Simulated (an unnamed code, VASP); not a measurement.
## InS: VASP beside the unnamed code

Wanted: the spread between two codes on one cell, functional and k mesh. The cell is taken from a series of runs on this material, whose earlier steps may have relaxed, scaled, displaced or heated it; both programs get it as it stands.

Calculated with the unnamed code; plane waves, with VASP 6.6.1 beside it; PBE, spin-orbit coupling.

### 1. The starting structure

The cell holds 4 atoms: 2 In and 2 S. Cell: a = 5.895 Å, b = 5.895 Å, c = 18.120 Å, α = 90.0°, β = 90.0°, γ = 140.7°. Vacuum lies along c.

As a file:

```cif
data_structure
_symmetry_space_group_name_H-M 'P 1'
_symmetry_Int_Tables_number 1
_cell_length_a 5.8951
_cell_length_b 5.8951
_cell_length_c 18.1200
_cell_angle_alpha 90.000
_cell_angle_beta 90.000
_cell_angle_gamma 140.662
_cell_volume 399.17
loop_
_atom_site_label
_atom_site_type_symbol
_atom_site_fract_x
_atom_site_fract_y
_atom_site_fract_z
_atom_site_occupancy
In1 In 0.00608 0.99392 0.48181 1
In2 In 0.76055 0.23945 0.51819 1
S3 S 0.59922 0.40078 0.41394 1
S4 S 0.16742 0.83258 0.58606 1
```

### 2. VASP: single point, PBE, spin-orbit coupling

With cell and atoms fixed, the geometry can't cause a difference; cores, projectors, grids and the points listed under the comparison can.

Lines of VASP's logs that name or quote its potential files are left out.

The input, INCAR:

```
SYSTEM = InS
PREC = Accurate
ENCUT = 400
EDIFF = 1E-06
NELM = 200
ISMEAR = 0
SIGMA = 0.01
LREAL = .FALSE.
ALGO = Normal
GGA = PE
LNONCOLLINEAR = .TRUE.
MAGMOM = 0 0 0 0 0 0 0 0 0 0 0 0
NBANDS = 50
GGA_COMPAT = .FALSE.
LASPH = .TRUE.
LSORBIT = .TRUE.
LORBIT = 11
LWAVE = .FALSE.
LCHARG = .FALSE.
ISIF = 2
EFERMI = MIDGAP
KPAR = 2
```

The input, POSCAR:

```
InS
1.0
    5.8949989426      0.0378962183      0.0000000000
   -4.5833187011      3.7075110709      0.0000000000
    0.0000000000      0.0000000000     18.1200000000
In S
2 2
Direct
    0.0060822234      0.9939177766      0.4818097769
    0.7605549266      0.2394450734      0.5181902231
    0.5992171758      0.4007828242      0.4139388105
    0.1674199742      0.8325800258      0.5860611895
```

The input, KPOINTS:

```
Automatic mesh
0
Gamma
7 7 1
0 0 0
```

Potentials, in the order of the species: In_d and S (PBE family, release 64).

On the command line:

```
mpirun -np 2 vasp_ncl
```

Numbers of over 12 decimals in the logs are rounded to 6 here.

What it wrote:

```text
[banner, memory and clock lines left out]
running    2 mpi-ranks, on    1 nodes
 distrk:  each k-point on    1 cores,    2 groups
 distr:  one band on    1 cores,    1 groups

 POSCAR found type information on POSCAR InS
 POSCAR found :  2 types and       4 ions
 LDA part: xc-table for (Slater+PW92), standard interpolation
 POSCAR, INCAR and KPOINTS ok, starting setup
 FFT: planning ... GRIDC
 FFT: planning ... GRID_SOFT
 FFT: planning ... GRID
 WAVECAR not read
 entering main loop
       N       E                     dE             d eps       ncg     rms          rms(c)
DAV:   1     0.288563926028E+03    0.28856E+03   -0.13457E+04  1968   0.995E+02
DAV:   2     0.225262671627E+02   -0.26604E+03   -0.25918E+03  1948   0.282E+02
DAV:   3    -0.150156715515E+02   -0.37542E+02   -0.37233E+02  2126   0.133E+02
DAV:   4    -0.162828226446E+02   -0.12672E+01   -0.12628E+01  1904   0.293E+01
DAV:   5    -0.163365557599E+02   -0.53733E-01   -0.53720E-01  2360   0.568E+00    0.936E+00
DAV:   6    -0.153925332771E+02    0.94402E+00   -0.16268E+00  2244   0.225E+01    0.674E+00
DAV:   7    -0.153923549037E+02    0.17837E-03   -0.99391E-01  2278   0.688E+00    0.165E+00
DAV:   8    -0.153810459623E+02    0.11309E-01   -0.11049E-01  2248   0.406E+00    0.151E+00
DAV:   9    -0.153831331805E+02   -0.20872E-02   -0.17987E-02  2182   0.780E-01    0.759E-01
DAV:  10    -0.153837561012E+02   -0.62292E-03   -0.49144E-03  2260   0.912E-01    0.244E-01
DAV:  11    -0.153839302725E+02   -0.17417E-03   -0.89796E-04  2126   0.408E-01    0.125E-01
DAV:  12    -0.153840362732E+02   -0.10600E-03   -0.29222E-04  2348   0.110E-01    0.866E-02
DAV:  13    -0.153841114431E+02   -0.75170E-04   -0.83180E-05  2044   0.514E-02    0.540E-02
DAV:  14    -0.153841773718E+02   -0.65929E-04   -0.19019E-05  2236   0.366E-02    0.205E-02
[...]
DAV:  18    -0.153843801943E+02   -0.25977E-04   -0.91032E-07  1512   0.464E-03    0.264E-03
DAV:  19    -0.153843948060E+02   -0.14612E-04   -0.35645E-06  1404   0.459E-03    0.243E-03
DAV:  20    -0.153844051086E+02   -0.10303E-04   -0.34850E-07  1378   0.273E-03    0.157E-03
DAV:  21    -0.153844127372E+02   -0.76287E-05   -0.25682E-07  1400   0.178E-03    0.906E-04
DAV:  22    -0.153844145706E+02   -0.18333E-05   -0.20101E-08  1262   0.113E-03    0.788E-04
DAV:  23    -0.153844198563E+02   -0.52857E-05   -0.16593E-07  1192   0.119E-03    0.599E-04
DAV:  24    -0.153844218806E+02   -0.20243E-05   -0.55544E-08  1284   0.823E-04    0.208E-04
DAV:  25    -0.153844221823E+02   -0.30169E-06   -0.56083E-09  1224   0.454E-04
   1 F= -.15384422E+02 E0= -.15384422E+02  d E =0.000000E+00  mag=     0.0000     0.0000    -0.0000
```

OUTCAR, selected parts (step 2):

```text
ion  position               nearest neighbor table
   1  0.006  0.994  0.482-   3 2.55   3 2.55   4 2.60   2 2.80   2 3.51   2 3.51
   2  0.761  0.239  0.518-   4 2.55   4 2.55   3 2.60   1 2.80   1 3.51   1 3.51
   3  0.599  0.401  0.414-   1 2.55   1 2.55   2 2.60
   4  0.167  0.833  0.586-   2 2.55   2 2.55   1 2.60

  LATTYP: Found a base centered orthorhombic cell.
 ALAT       =     3.9684481624
 B/A-ratio  =     2.7976443774
 C/A-ratio  =     4.5660165532

 Subroutine GETGRP returns: Found  4 space group operations
 (whereof  2 operations were pure point group operations)

The static configuration has the point symmetry C_1h.
 The point group associated with its full space group is C_2h.

 Found     16 irreducible k-points:

   k-points           NKPTS =     16   k-points in BZ     NKDIM =     16   number of bands    NBANDS=     50

   dimension x,y,z NGX =    40 NGY =   40 NGZ =  120
   dimension x,y,z NGXF=    80 NGYF=   80 NGZF=  240

   ENCUT  =  400.0 eV  29.40 Ry    5.42 a.u.   9.61  9.61 29.55*2*pi/ulx,y,z

   NELECT =      38.0000    total number of electrons

 k-points in reciprocal lattice and weights: Automatic mesh
   0.00000000  0.00000000  0.00000000       0.020
   0.14285714  0.00000000  0.00000000       0.082
   0.28571429  0.00000000  0.00000000       0.082
   0.42857143  0.00000000  0.00000000       0.082
   0.14285714  0.14285714  0.00000000       0.041
   0.28571429  0.14285714  0.00000000       0.082
   0.42857143  0.14285714  0.00000000       0.082
  -0.42857143  0.14285714  0.00000000       0.082
  -0.28571429  0.14285714  0.00000000       0.082
[...]
0.42857143  0.42857143  0.00000000       0.041
  -0.42857143  0.42857143  0.00000000       0.041

 average (electrostatic) potential at core
       1-103.7418       2-103.7418       3 -93.7823       4 -93.7823

 E-fermi :  -2.1094

 k-point     1 :       0.0000    0.0000    0.0000
  band No.  band energies     occupation
    ...
     34      -4.3488      1.00000
     35      -4.2078      1.00000
     36      -4.2078      1.00000
     37      -4.0645      1.00000
     38      -4.0645      1.00000
     39      -1.1027      0.00000
     40      -1.1027      0.00000
     41      -0.6471      0.00000
     42      -0.6471      0.00000
     43       0.7429      0.00000
    ...

 k-point     2 :       0.1429    0.0000    0.0000
  band No.  band energies     occupation
    ...
     34      -4.6090      1.00000
     35      -4.3528      1.00000
     36      -4.3528      1.00000
     37      -4.0446      1.00000
     38      -4.0446      1.00000
     39      -0.5609      0.00000
     40      -0.5609      0.00000
     41      -0.4918      0.00000
     42      -0.4918      0.00000
     43       0.9494      0.00000
    ...

 k-point     3 :       0.2857    0.0000    0.0000
  band No.  band energies     occupation
    ...
     34      -5.0085      1.00000
     35      -4.4062      1.00000
     36      -4.4062      1.00000
     37      -4.1896      1.00000
     38      -4.1896      1.00000
     39      -0.3715      0.00000
     40      -0.3715      0.00000
     41      -0.1932      0.00000
     42      -0.1932      0.00000
     43       0.5618      0.00000
    ...

  Total       -0.0965636     -0.1159124     -0.0668077     -0.0077234     -0.0033144      0.0094641
  in kB       -0.3875804     -0.4652412     -0.2681481     -0.0309996     -0.0133033      0.0379862
  external PRESSURE =      -0.3736566 kB  Pullay stress =       0.0000000 kB

  energy-cutoff  :      400.00
  volume of cell :      399.17
      direct lattice vectors                 reciprocal lattice vectors
     5.894998943  0.037896218  0.000000000     0.168297832  0.208054024  0.000000000
    -4.583318701  3.707511071  0.000000000    -0.001720251  0.267596110  0.000000000
     0.000000000  0.000000000 18.120000000     0.000000000  0.000000000  0.055187638

 POSITION                                       TOTAL-FORCE (eV/Angst)
 -----------------------------------------------------------------------------------
     -4.51959      3.68519      8.73039         0.001886     -0.000660      0.006281
      3.38602      0.91657      9.38961        -0.001886      0.000660     -0.006281
      1.69547      1.50861      7.50057        -0.003424      0.001199      0.005581
     -2.82904      3.09314     10.61943         0.003424     -0.001199     -0.005581
 -----------------------------------------------------------------------------------
    total drift:                                0.000138     -0.000048     -0.000028

  FREE ENERGIE OF THE ION-ELECTRON SYSTEM (eV)
  ---------------------------------------------------
  free  energy   TOTEN  =       -15.3844221823 eV

  energy  without entropy=      -15.3844221823  energy(sigma->0) =      -15.38442218

 Spin-Orbit-Coupling matrix elements
 Ion:    1  E_soc:     -0.0664756
 Ion:    2  E_soc:     -0.0664756
 Ion:    3  E_soc:     -0.0022251
 Ion:    4  E_soc:     -0.0022251

 total charge
# of ion       s       p       d       tot
------------------------------------------
    1        0.846   0.633   9.894  11.373
    2        0.846   0.633   9.894  11.373
    3        1.351   2.344   0.000   3.694
    4        1.351   2.344   0.000   3.694
--------------------------------------------------
tot          4.393   5.954  19.789  30.136

 magnetization (x)
# of ion       s       p       d       tot
------------------------------------------
    1        0.000   0.000   0.000   0.000
    2        0.000   0.000   0.000   0.000
    3       -0.000  -0.000   0.000  -0.000
    4       -0.000  -0.000   0.000  -0.000
--------------------------------------------------
tot          0.000  -0.000   0.000   0.000

 magnetization (y)
# of ion       s       p       d       tot
------------------------------------------
    1        0.000   0.000   0.000   0.000
    2        0.000   0.000   0.000   0.000
    3       -0.000  -0.000   0.000  -0.000
    4       -0.000  -0.000   0.000  -0.000
--------------------------------------------------
tot          0.000  -0.000   0.000   0.000

 magnetization (z)
# of ion       s       p       d       tot
------------------------------------------
    1        0.000   0.000   0.000   0.000
    2        0.000   0.000   0.000   0.000
    3        0.000   0.000   0.000   0.000
    4        0.000   0.000   0.000   0.000
--------------------------------------------------
tot          0.000   0.000   0.000   0.000

[... 3 further parts left out ...]
```

The gap is read on the k-mesh alone, so it is an upper bound where the band edges lie off the mesh.

### 3. The unnamed code: single point, PBE, spin-orbit coupling

The unnamed code runs on its fully relativistic PAW (standard-fr) files.

The same cell, functional and mesh now go to the unnamed code, which takes its cutoff from its data sets.

The input, input.yaml:

```yaml
crystal:
  lattice:
    - [5.8949989426, 0.0378962183, 0.0]
    - [-4.5833187011, 3.7075110709, 0.0]
    - [0.0, 0.0, 18.12]
  atoms:
    - { symbol: In, position: [0.0060822234, -0.0060822234, 0.4818097769] }
    - { symbol: In, position: [0.7605549266, 0.2394450734, 0.5181902231] }
    - { symbol: S, position: [0.5992171758, 0.4007828242, 0.4139388105] }
    - { symbol: S, position: [0.1674199742, 0.8325800258, 0.5860611895] }
kpoints:
  mp_grid: { grid: [7, 7, 1] }
scf:
  occupations: { method: fixed }
hamiltonian:
  xc: pbe
  pseudopotentials: { kind: paw_fr }
magnetization:
  noncollinear: true
  spin_orbit: true
output:
  optics:
    e_range: [0, 10]
    de: 0.05
    sigma: 0.05
    nscf_kmesh: { grid: [14, 14, 1] }
    bands: { spectra_wanted_up_to: 10 }
```

On the command line:

```
dft run input.yaml --threads 4 --pin off --max-ram 8192MiB --backend cpu --events-out ev --progress --plain --runs-dir out
```

What it wrote:

```text
Engine: dft, x86_64-unknown-linux-gnu
Pseudopotentials: kind: paw_fr
Pseudopotential: In, paw_fr, valence charge 13, recommended cutoff 420 eV (normal), In.paw#standard-fr
Pseudopotential: S, paw_fr, valence charge 6, recommended cutoff 420 eV (normal), S.paw#standard-fr
Functional definition: PBE
  parameter kappa = 0.804
  parameter beta = 0.066725
  exchange = pbe_x(kappa = kappa, mu = beta*pi^2/3)
  correlation = pbe_c(beta = beta)
non-collinear run that drives no moment, with spin-orbit: no starting moment large enough to seed its density (crystal.atoms[].spin), no starting occupations that ask for one, no magnetisation constraint and no magnetic field, so the semilocal B_xc is pinned to zero
Crystal: 4 atoms, lattice volume = 399.174 Å³
Basis set: ecut = 420 eV, 7813 PW (Γ)
Bands: 46, of which v1, the nominal top of the filled ones, is band 38 counted from 1 (37 counted from 0)
Symmetry: 4 space group operations + 4 with time reversal
Magnetic group: BNS 12.59 (UNI 66), of the structure as read, at distance tolerance 7.4e-5 Å
k-points: 16 of 49
Projection manifold: j_resolved (fully-relativistic pseudo-atomic orbitals)
Non-local potential: In, projectors of the file, l = 0: 2, l = 1: 4, l = 2: 4, l = 3: 4
Non-local potential: S, projectors of the file, l = 0: 2, l = 1: 4, l = 2: 4
PAW form: soft (Blöchl's): semilocal exchange-correlation on the pseudo side does not see the compensation charge
PAW one-centre angular grid: In, 590 points (default); XC on 64 Gauss nodes
PAW one-centre angular grid: S, 110 points (default); XC on 64 Gauss nodes
Initial density: superposition of atomic densities (neutral atoms: chi_scale 0, normalization atom)
Initial wavefunctions: pseudopotential atomic-orbital guess
Functional: x = pbe(κ = 0.804, μ = 0.219515), c = pbe(β = 0.066725)
SCF iter   1: F=—  HF=-13006.584421 eV  |F-HF|=—  |Δ(HF+E_count)|=         —  Δρ=2.04e-2  dr2=3.40e0  dr2_m=0.00e0 (ungated)  ethr=3.10e-3  |M|=0.00e0 ∫|m|=0.00e0 μB  |m|>n=0.0e0 m-floor=0.0e0 τ_xc=0.0e0  β_m=0.30  ⟨swp⟩=6.1  Hψ=1731  notcnv=0  defer=60
preconditioner: auto → Resta (q_TF=auto, 1.844 Å⁻¹)  ε∞=1.8  [insulator: Δε(μ)=2.228 eV  Ē_g=12.917 eV  n_scr=48 (ndim 8)  ℏωp=11.5 eV  f_vac=0.659  ε∞_Penn≈1.8  vacuum switching on, ρ_ref=1.2e-2 e/Å³]
spin=Noncollinear: Resta preconditioning applied to the charge; magnetization (m_x, m_y, m_z) channels mix plain (no charge-response kernel on spin).
SCF iter   2: F=—  HF=-13005.753743 eV  |F-HF|=—  |Δ(HF+E_count)|=   8.31e-1  Δρ=1.11e-2  dr2=6.61e-1  dr2_m=0.00e0 (ungated)  ethr=3.10e-3  |M|=0.00e0 ∫|m|=0.00e0 μB  |m|>n=0.0e0 m-floor=0.0e0 τ_xc=0.0e0  β_m=0.41  ⟨swp⟩=2.9  Hψ=603  notcnv=0  defer=62
SCF iter   3: F=—  HF=-13005.628393 eV  |F-HF|=—  |Δ(HF+E_count)|=   1.25e-1  Δρ=5.20e-3  dr2=7.94e-2  dr2_m=0.00e0 (ungated)  ethr=1.74e-3  |M|=0.00e0 ∫|m|=0.00e0 μB  |m|>n=0.0e0 m-floor=0.0e0 τ_xc=0.0e0  β_m=0.60  ⟨swp⟩=2.4  Hψ=521  notcnv=0  defer=64
SCF iter   4: F=—  HF=-13005.630442 eV  |F-HF|=—  |Δ(HF+E_count)|=   2.05e-3  Δρ=7.51e-4  dr2=2.86e-3  dr2_m=0.00e0 (ungated)  ethr=2.09e-4  |M|=0.00e0 ∫|m|=0.00e0 μB  |m|>n=0.0e0 m-floor=0.0e0 τ_xc=0.0e0  β_m=0.61  ⟨swp⟩=3.0  Hψ=750  notcnv=0  defer=64
SCF iter   5: F=—  HF=-13005.630766 eV  |F-HF|=—  |Δ(HF+E_count)|=   3.24e-4  Δρ=2.00e-4  dr2=1.58e-4  dr2_m=0.00e0 (ungated)  ethr=7.52e-6  |M|=0.00e0 ∫|m|=0.00e0 μB  |m|>n=0.0e0 m-floor=0.0e0 τ_xc=0.0e0  β_m=0.63  ⟨swp⟩=3.9  Hψ=714  notcnv=0  defer=64
SCF iter   6: F=—  HF=-13005.630873 eV  |F-HF|=—  |Δ(HF+E_count)|=   1.07e-4  Δρ=7.81e-5  dr2=2.13e-5  dr2_m=0.00e0 (ungated)  ethr=4.16e-7  |M|=0.00e0 ∫|m|=0.00e0 μB  |m|>n=0.0e0 m-floor=0.0e0 τ_xc=0.0e0  β_m=0.75  ⟨swp⟩=2.5  Hψ=652  notcnv=0  defer=64
SCF iter   7: F=—  HF=-13005.630902 eV  |F-HF|=—  |Δ(HF+E_count)|=   2.84e-5  Δρ=1.55e-5  dr2=8.98e-7  dr2_m=0.00e0 (ungated)  ethr=5.61e-8  |M|=0.00e0 ∫|m|=0.00e0 μB  |m|>n=0.0e0 m-floor=0.0e0 τ_xc=0.0e0  β_m=0.73  ⟨swp⟩=3.0  Hψ=650  notcnv=0  defer=64
SCF iter   8: F=—  HF=-13005.630778 eV  |F-HF|=—  |Δ(HF+E_count)|=   1.24e-4  Δρ=3.25e-6  dr2=3.77e-8  dr2_m=0.00e0 (ungated)  ethr=2.36e-9  |M|=0.00e0 ∫|m|=0.00e0 μB  |m|>n=0.0e0 m-floor=0.0e0 τ_xc=0.0e0  β_m=0.78  ⟨swp⟩=2.0  Hψ=656  notcnv=0  defer=58
SCF iter   9: F=—  HF=-13005.630778 eV  |F-HF|=—  |Δ(HF+E_count)|=   3.84e-8  Δρ=6.47e-7  dr2=1.40e-9  dr2_m=0.00e0 (ungated)  ethr=9.93e-11  |M|=0.00e0 ∫|m|=0.00e0 μB  |m|>n=0.0e0 m-floor=0.0e0 τ_xc=0.0e0  β_m=0.80  ⟨swp⟩=2.0  Hψ=650  notcnv=0  defer=58
SCF iter  10: F=—  HF=-13005.630778 eV  |F-HF|=—  |Δ(HF+E_count)|=   1.73e-9  Δρ=1.43e-7  dr2=7.75e-11  dr2_m=0.00e0 (ungated)  ethr=3.68e-12  |M|=0.00e0 ∫|m|=0.00e0 μB  |m|>n=0.0e0 m-floor=0.0e0 τ_xc=0.0e0  β_m=0.85  ⟨swp⟩=2.0  Hψ=650  notcnv=0  defer=58
SCF iter  11: F=—  HF=-13005.630778 eV  |F-HF|=—  |Δ(HF+E_count)|=  1.02e-10  Δρ=5.12e-8  dr2=1.19e-11  dr2_m=0.00e0 (ungated)  ethr=1.00e-12  |M|=0.00e0 ∫|m|=0.00e0 μB  |m|>n=0.0e0 m-floor=0.0e0 τ_xc=0.0e0  β_m=0.77  ⟨swp⟩=18.1  Hψ=1873  notcnv=0
SCF iter  12: F=-13005.630778 eV  HF=-13005.630778 eV  |F-HF|=5.46e-12  |Δ(HF+E_count)|=  7.28e-12  Δρ=1.90e-8  dr2=2.87e-12  dr2_m=0.00e0 (ungated)  ethr=1.00e-12  |M|=0.00e0 ∫|m|=0.00e0 μB  |m|>n=0.0e0 m-floor=0.0e0 τ_xc=0.0e0  ⟨swp⟩=3.0  Hψ=827  notcnv=0
SCF 1 converged in 12 iterations: F = -13005.630778 eV  dr2 = 2.87e-12
  greatest PAW one-centre occupation: 0.983 electrons in one spin orbital (limit 2), on the In atom at site 0 (counted from 0), in its partial waves of l = 2
NSCF: frozen V_eff on 57 k-points
output.optics: what the bands over the 110 summed would add to eps1, eps2 and the energy-loss function is held between a lower and an upper bound (10 Lanczos steps). eps1, eps2 and their loss function (loss_summed_bands) are given on every row as the summed bands alone make them. Along an axis, on a row where the two bounds hold the loss function to about 1 % of the greater of itself and 0.5 % of |1/eps|, its cell (loss_completed) is given, with the completed eps1 and eps2 that it is formed of (a cell that is left empty reads nan in the table and null in the record). The two bounds hold it so along every axis on all 201 rows up to 10.000 eV. [rest of the remark cut]
SCF converged after 12 iterations
Magnetization: |M| = 0.0000 μB,  M = (+0.0000, +0.0000, +0.0000) μB
Absolute magnetization: 0.0000 μB (∫|m|)
  site 0: m = (+0.0000, +0.0000, +0.0000) μB, |m| = 0.0000 μB  (R = 1.05 Å)
  site 1: m = (+0.0000, +0.0000, +0.0000) μB, |m| = 0.0000 μB  (R = 1.05 Å)
  site 2: m = (+0.0000, +0.0000, +0.0000) μB, |m| = 0.0000 μB  (R = 1.05 Å)
  site 3: m = (+0.0000, +0.0000, +0.0000) μB, |m| = 0.0000 μB  (R = 1.05 Å)
Free energy (F): -13005.630778 eV
Harris-Foulkes:  -13005.630778 eV  (|F-HF|=5.46e-12)
Internal energy: -13005.630778 eV  (E = F + TS)
E sigma→0 (E₀):  -13005.630778 eV
Fermi energy:    -2.645367 eV
--- Per-component energies (eV) ---
  E_band       = -460.649774
  E_kinetic    = 696.806109
  E_local      = -14448.284344  (includes V_loc(G=0)·N_el)
  E_nonlocal   = 792.352847
  E_hartree    = 6743.888252
  E_xc         = -623.016724
  E_vxc        = -370.822785  (∫ρ·V_xc dr)
  E_paw        = -9515.829388  (= ΣΔE_a)
  E_vpaw       = -618.478131  (= ΣTr[D̂ρ^β])
  E_aug_tail   = 0.000055  (compensation charges beyond the density's cutoff)
  E_ewald      = 3348.452413
  E_smearing   = -0.000000  (= −TS)
  E_closure    = 0.000000  (closes the sum)
  Σ components = -13005.630778   (vs F -13005.630778, Δ=0.00e0)
--- Band table (eV; the first three rows and the last of 16) ---
  k-point 0: bands = [... 34 lower, -3.7367, -3.7367, -3.5862, -3.5862, -0.6297, -0.6297, -0.1728, -0.1728, ... 4 higher]
  k-point 1: bands = [... 34 lower, -3.8812, -3.8812, -3.5650, -3.5650, -0.0888, -0.0888, -0.0178, -0.0178, ... 4 higher]
  k-point 2: bands = [... 34 lower, -3.9369, -3.9369, -3.7091, -3.7091, 0.1006, 0.1006, 0.2776, 0.2776, ... 4 higher]
  k-point 15: bands = [... 34 lower, -3.5685, -3.5685, -2.6895, -2.6895, -0.5418, -0.5418, 0.5630, 0.5630, ... 4 higher]
```

Run time: 9 min. Hardware: 4 threads of Intel Xeon Platinum 8259CL at 2.50GHz (Skylake/Cascade Lake), shared host; peak memory 5.8 GiB.

In the SCF lines HF is the Harris–Foulkes energy and dr2 the Hartree energy of the density residual, in eV; the loop may stop once dr2 is under the threshold and the program's other checks hold. Hψ counts applications of the Hamiltonian.

### 4. Side by side

Known differences besides the potentials themselves: spin-orbit coupling enters by fully relativistic files in the unnamed code and inside the spheres in VASP; fixed occupations in the unnamed code, narrow Gaussian smearing in VASP; the cutoff is 420 eV in the unnamed code and 400 eV in VASP. Total energies have different zeros and are not compared.

Compared:

| quantity | unnamed code | VASP | difference |
| --- | --- | --- | --- |
| gap on the k mesh (eV) | 2.016 | 2.014 | +0.002 |

A gap on the mesh is an upper bound, since the band edges may lie between its points. Where the cell holds vacuum, a pressure given here is an average over it and none of the material.

### 5. Results

| Item | Value |
| --- | --- |
| difference in gap on the k mesh (single point, PBE, spin-orbit coupling) | 0.0022 eV |

In words: The difference in gap on the k mesh is 0.0022 eV (single point, PBE, spin-orbit coupling), within the 0.08 eV picked in this series as the mark of a large difference. Such differences can come from data sets, numerical settings and the points named under the comparisons, not from the functional's error against experiment.

[Lines on the potential files, build, host, timing and source positions are cut from VASP's logs without a mark.]

[Logs are printed without paths, hosts, clocks, repeated set-up lines and the standing remarks that a program may print on its own settings, such as how far it seeks lower states.]

[Hosts, paths, dates, database ids (printed as entryN), source tags and the programs' standing remarks are cut or masked in the printed files.]

[VASP runs that did not converge can be left out without a line of their own.]
